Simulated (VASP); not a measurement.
**Lattice vibrations of CsPbCl3**

How does the lattice of CsPbCl3 vibrate? The start is a cell from a database of measured crystal structures.

Method: PBEsol; plane waves and PAW (Pb_d, Cs_sv, Cl), in VASP 6.6.1.

**1. The structure**

The structure is cubic, space group Pm-3m (No. 221). The conventional cell has a = 5.605 Å, b = 5.605 Å, c = 5.605 Å, α = 90.00°, β = 90.00°, γ = 90.00°. Nearest to Pb lie 6 Cl at 2.80 Å. Cs has 12 Cl at 3.96 Å nearest. Nearest to Cl lie 2 Pb at 2.80 Å and 4 Cs at 3.96 Å. Farther neighbours and most contacts between anions are not listed.

Structure file:

```cif
data_structure
_symmetry_space_group_name_H-M 'Pm-3m'
_symmetry_Int_Tables_number 221
_cell_length_a 5.6050
_cell_length_b 5.6050
_cell_length_c 5.6050
_cell_angle_alpha 90.000
_cell_angle_beta 90.000
_cell_angle_gamma 90.000
_cell_volume 176.09
loop_
_atom_site_label
_atom_site_type_symbol
_atom_site_symmetry_multiplicity
_atom_site_Wyckoff_symbol
_atom_site_fract_x
_atom_site_fract_y
_atom_site_fract_z
_atom_site_occupancy
Pb1 Pb 1 b 0.50000 0.50000 0.50000 1
Cs1 Cs 1 a 0.00000 0.00000 0.00000 1
Cl1 Cl 3 c 0.50000 0.00000 0.50000 1
```

**2. Relax the host**

Cell and atoms are relaxed first, so that later runs start from this functional's own cell.

The input, INCAR:

```
SYSTEM = CsPbCl3
PREC = Accurate
ENCUT = 350
EDIFF = 1E-06
NELM = 120
ISMEAR = 0
SIGMA = 0.05
LREAL = .FALSE.
ALGO = Normal
GGA = PS
NBANDS = 28
LORBIT = 11
LWAVE = .FALSE.
LCHARG = .FALSE.
KPAR = 4
LASPH = .TRUE.
IBRION = 2
NSW = 40
ISIF = 3
EDIFFG = -0.02
POTIM = 0.4
```

The input, POSCAR:

```
CsPbCl3
1.0
    5.6050000000      0.0000000000      0.0000000000
    0.0000000000      5.6050000000      0.0000000000
    0.0000000000      0.0000000000      5.6050000000
Pb Cs Cl
1 1 3
Direct
    0.5000000000      0.5000000000      0.5000000000
    0.0000000000      0.0000000000      0.0000000000
    0.5000000000      0.0000000000      0.5000000000
    0.0000000000      0.5000000000      0.5000000000
    0.5000000000      0.5000000000      0.0000000000
```

The input, KPOINTS:

```
Automatic mesh
0
Gamma
4 4 4
0 0 0
```

The projector-augmented-wave data sets are Pb_d, Cs_sv and Cl (PBE family, release 64).

Run with:

```bash
$ mpirun -np 4 vasp_std
```

What it wrote:

```text
[banner, memory and clock lines left out]
running    4 mpi-ranks, on    1 nodes
 distrk:  each k-point on    1 cores,    4 groups
 distr:  one band on    1 cores,    1 groups

 POSCAR found type information on POSCAR PbCsCl
 POSCAR found :  3 types and       5 ions
|                                                                             |
|               ----> ADVICE to this user running VASP <----                  |
|                                                                             |
|     You enforced a specific xc type in the INCAR file but a different       |
|     [... a line on the potential file left out ...]
|     I HOPE YOU KNOW WHAT YOU ARE DOING!                                     |
|                                                                             |

 LDA part: xc-table for (Slater+PW92), standard interpolation
 POSCAR, INCAR and KPOINTS ok, starting setup
 FFT: planning ... GRIDC
 FFT: planning ... GRID_SOFT
 FFT: planning ... GRID
 WAVECAR not read
 entering main loop
       N       E                     dE             d eps       ncg     rms          rms(c)
DAV:   1     0.358455928706E+03    0.35846E+03   -0.15602E+04   560   0.106E+03
DAV:   2     0.238544374991E+02   -0.33460E+03   -0.32040E+03   672   0.294E+02
DAV:   3    -0.175788089388E+02   -0.41433E+02   -0.41059E+02   704   0.113E+02
DAV:   4    -0.190335843426E+02   -0.14548E+01   -0.14516E+01   764   0.273E+01
DAV:   5    -0.190681993398E+02   -0.34615E-01   -0.34600E-01   752   0.306E+00    0.535E+00
DAV:   6    -0.183878761344E+02    0.68032E+00   -0.13145E+00   732   0.122E+01    0.333E+00
DAV:   7    -0.183535964057E+02    0.34280E-01   -0.50577E-01   812   0.431E+00    0.158E+00
DAV:   8    -0.183620104439E+02   -0.84140E-02   -0.65570E-02   800   0.209E+00    0.259E-01
DAV:   9    -0.183615043618E+02    0.50608E-03   -0.13719E-02   824   0.950E-01    0.123E-01
DAV:  10    -0.183618960804E+02   -0.39172E-03   -0.13951E-03   688   0.246E-01    0.391E-02
DAV:  11    -0.183619822084E+02   -0.86128E-04   -0.16685E-04   736   0.907E-02    0.109E-02
DAV:  12    -0.183619865411E+02   -0.43328E-05   -0.28184E-05   772   0.595E-02    0.501E-03
DAV:  13    -0.183619864151E+02    0.12606E-06   -0.18715E-06   604   0.115E-02
   1 F= -.18361986E+02 E0= -.18361986E+02  d E =-.183620E+02
 curvature:   0.00 expect dE= 0.000E+00 dE for cont linesearch  0.000E+00
 trial: gam= 0.00000 g(F)=  0.000E+00 g(S)=  0.841E-03 ort = 0.000E+00 (trialstep = 0.100E+01)
 search vector abs. value=  0.841E-03
 bond charge predicted
       N       E                     dE             d eps       ncg     rms          rms(c)
DAV:   1    -0.183694069294E+02   -0.74204E-02   -0.18033E-01   764   0.439E+00    0.463E-01
DAV:   2    -0.183635052024E+02    0.59017E-02   -0.12434E-02   740   0.106E+00    0.153E-01
DAV:   3    -0.183625976641E+02    0.90754E-03   -0.34877E-03   724   0.578E-01    0.731E-02
DAV:   4    -0.183625719366E+02    0.25727E-04   -0.11227E-04   848   0.809E-02    0.405E-02
DAV:   5    -0.183625613357E+02    0.10601E-04   -0.24316E-05   672   0.473E-02    0.109E-02
DAV:   6    -0.183625592399E+02    0.20958E-05   -0.27238E-06   596   0.123E-02    0.183E-03
DAV:   7    -0.183625591644E+02    0.75556E-07   -0.30861E-07   388   0.549E-03
   2 F= -.18362559E+02 E0= -.18362559E+02  d E =-.572749E-03
 trial-energy change:   -0.000573  1 .order   -0.000558   -0.000841   -0.000274
 step:   1.3958(harm=  1.4832)  dis= 0.00000  next Energy=   -18.362614 (dE=-0.628E-03)
 reached required accuracy - stopping structural energy minimisation
```

Elapsed: 17 s, on 4 MPI ranks of AMD EPYC 7R43, shared host; peak memory 0.77 GiB.

The logs omit lines about the potential files and the build; timing stands in the text.

OUTCAR, selected parts (step 2):

```text
ion  position               nearest neighbor table
   1  0.500  0.500  0.500-   3 2.80   4 2.80   5 2.80   5 2.80   3 2.80   4 2.80
   2  0.000  0.000  0.000-
   3  0.500  0.000  0.500-   1 2.80   1 2.80
   4  0.000  0.500  0.500-   1 2.80   1 2.80
   5  0.500  0.500  0.000-   1 2.80   1 2.80

  LATTYP: Found a simple cubic cell.
 ALAT       =     5.6050000000

 Subroutine GETGRP returns: Found 48 space group operations
 (whereof 48 operations were pure point group operations)

The static configuration has the point symmetry O_h .

 Found     10 irreducible k-points:

   k-points           NKPTS =     10   k-points in BZ     NKDIM =     10   number of bands    NBANDS=     28

   dimension x,y,z NGX =    36 NGY =   36 NGZ =   36
   dimension x,y,z NGXF=    72 NGYF=   72 NGZF=   72

   ENCUT  =  350.0 eV  25.72 Ry    5.07 a.u.   8.55  8.55  8.55*2*pi/ulx,y,z

   NELECT =      44.0000    total number of electrons

 k-points in reciprocal lattice and weights: Automatic mesh
   0.00000000  0.00000000  0.00000000       0.016
   0.25000000  0.00000000  0.00000000       0.094
   0.50000000  0.00000000  0.00000000       0.047
   0.25000000  0.25000000  0.00000000       0.188
   0.50000000  0.25000000  0.00000000       0.188
   0.50000000  0.50000000  0.00000000       0.047
   0.25000000  0.25000000  0.25000000       0.125
   0.50000000  0.25000000  0.25000000       0.188
   0.50000000  0.50000000  0.25000000       0.094
   0.50000000  0.50000000  0.50000000       0.016

 average (electrostatic) potential at core
       1 -95.1512       2 -49.1486       3 -93.5949       4 -93.5949       5 -93.5949

 E-fermi :   1.8734

 k-point     1 :       0.0000    0.0000    0.0000
  band No.  band energies     occupation
    ...
     18      -0.9444      2.00000
     19      -0.9444      2.00000
     20      -0.8372      2.00000
     21      -0.8372      2.00000
     22      -0.8372      2.00000
     23       4.8867      0.00000
     24       5.8921      0.00000
     25       5.8921      0.00000
     26       6.7912      0.00000
     27       6.7912      0.00000
    ...

 k-point     2 :       0.2500    0.0000    0.0000
  band No.  band energies     occupation
    ...
     18      -0.9959      2.00000
     19      -0.9959      2.00000
     20      -0.8931      2.00000
     21      -0.8931      2.00000
     22      -0.7492      2.00000
     23       5.3965      0.00000
     24       6.2093      0.00000
     25       6.3036      0.00000
     26       6.4369      0.00000
     27       6.9113      0.00000
    ...

 k-point     3 :       0.5000    0.0000    0.0000
  band No.  band energies     occupation
    ...
     18      -1.0472      2.00000
     19      -1.0472      2.00000
     20      -0.9493      2.00000
     21      -0.9493      2.00000
     22      -0.0163      2.00000
     23       4.5871      0.00000
     24       6.2693      0.00000
     25       6.8162      0.00000
     26       6.9087      0.00000
     27       6.9087      0.00000
    ...

  Total        0.0621052      0.0621052      0.0621052      0.0000000      0.0000000     -0.0000000
  in kB        0.5625948      0.5625948      0.5625948      0.0000000      0.0000000     -0.0000000
  external PRESSURE =       0.5625948 kB  Pullay stress =       0.0000000 kB

  energy-cutoff  :      350.00
  volume of cell :      176.87
      direct lattice vectors                 reciprocal lattice vectors
     5.613247044  0.000000000 -0.000000000     0.178150007 -0.000000000 -0.000000000
     0.000000000  5.613247044 -0.000000000    -0.000000000  0.178150007 -0.000000000
     0.000000000  0.000000000  5.613247044     0.000000000  0.000000000  0.178150007

 POSITION                                       TOTAL-FORCE (eV/Angst)
 -----------------------------------------------------------------------------------
      2.80662      2.80662      2.80662         0.000000      0.000000      0.000000
      0.00000      0.00000      0.00000        -0.000000     -0.000000      0.000000
      2.80662      0.00000      2.80662        -0.000000     -0.000000      0.000000
      0.00000      2.80662      2.80662         0.000000     -0.000000      0.000000
      2.80662      2.80662     -0.00000        -0.000000     -0.000000      0.000000
 -----------------------------------------------------------------------------------
    total drift:                                0.000000      0.000000      0.000000

  FREE ENERGIE OF THE ION-ELECTRON SYSTEM (eV)
  ---------------------------------------------------
  free  energy   TOTEN  =       -18.3625591644 eV

  energy  without entropy=      -18.3625591644  energy(sigma->0) =      -18.36255916

 reached required accuracy - stopping structural energy minimisation

 total charge
# of ion       s       p       d       tot
------------------------------------------
    1        1.509   0.445   9.857  11.811
    2        1.849   4.703   0.012   6.564
    3        1.590   3.497   0.000   5.087
    4        1.590   3.497   0.000   5.087
    5        1.590   3.497   0.000   5.087
--------------------------------------------------
tot          8.127  15.639   9.869  33.635

[... 3 further parts left out ...]
```

The gap is read on the k-mesh alone, so it is an upper bound where the band edges lie off the mesh. The PAW data sets were made with PBE, which is usual practice but a small mismatch for other functionals. The run keeps the 48 symmetry operations of its start, so it cannot find a distortion of lower symmetry.

Step by step:

```
step  energy less that of the first step (eV)  largest force (eV/Å)  pressure (GPa)  volume (Å³)
   1                                   0.0000                0.0000            0.17       176.09
   2                                  -0.0006                0.0000            0.06       176.87
```

```csv
"conventional cell, symmetrised",before,after,change
a (Å),5.605,5.613,+0.1 %
b (Å),5.605,5.613,+0.1 %
c (Å),5.605,5.613,+0.1 %
volume (Å³/atom),35.22,35.37,+0.4 %
```

The relaxed structure:

```cif
data_structure
_symmetry_space_group_name_H-M 'P 1'
_symmetry_Int_Tables_number 1
_cell_length_a 5.6132
_cell_length_b 5.6132
_cell_length_c 5.6132
_cell_angle_alpha 90.000
_cell_angle_beta 90.000
_cell_angle_gamma 90.000
_cell_volume 176.87
loop_
_atom_site_label
_atom_site_type_symbol
_atom_site_fract_x
_atom_site_fract_y
_atom_site_fract_z
_atom_site_occupancy
Pb1 Pb 0.50000 0.50000 0.50000 1
Cs2 Cs 0.00000 0.00000 0.00000 1
Cl3 Cl 0.50000 0.00000 0.50000 1
Cl4 Cl 0.00000 0.50000 0.50000 1
Cl5 Cl 0.50000 0.50000 0.00000 1
```

This step gave:

| Item | Value |
| --- | --- |
| electronic cycles | 20 |
| electrons | 44 |
| free energy (TOTEN) | -18.36 eV |
| Fermi energy | 1.873 eV |
| pressure | 0.05626 GPa |
| labelled metallic, from the levels on this mesh | no |
| gap on the k-mesh | 1.821 eV |
| least direct gap on the k-mesh | 1.821 eV |

The run ended after 2 ionic steps, 0.001 eV below its first step, once forces and stress met EDIFFG = -0.02.

(Part 1 of 4 ends here.)

[Lines on the potential files, build, host, timing and source positions are cut from VASP's logs without a mark.]

[Logs are printed without paths, hosts, clocks, repeated set-up lines and the standing remarks that a program may print on its own settings, such as how far it seeks lower states.]

[Hosts, paths, dates, database ids (printed as entryN), source tags and the programs' standing remarks are cut or masked in the printed files.]

[Runs that stopped without an error message from VASP are left out.]
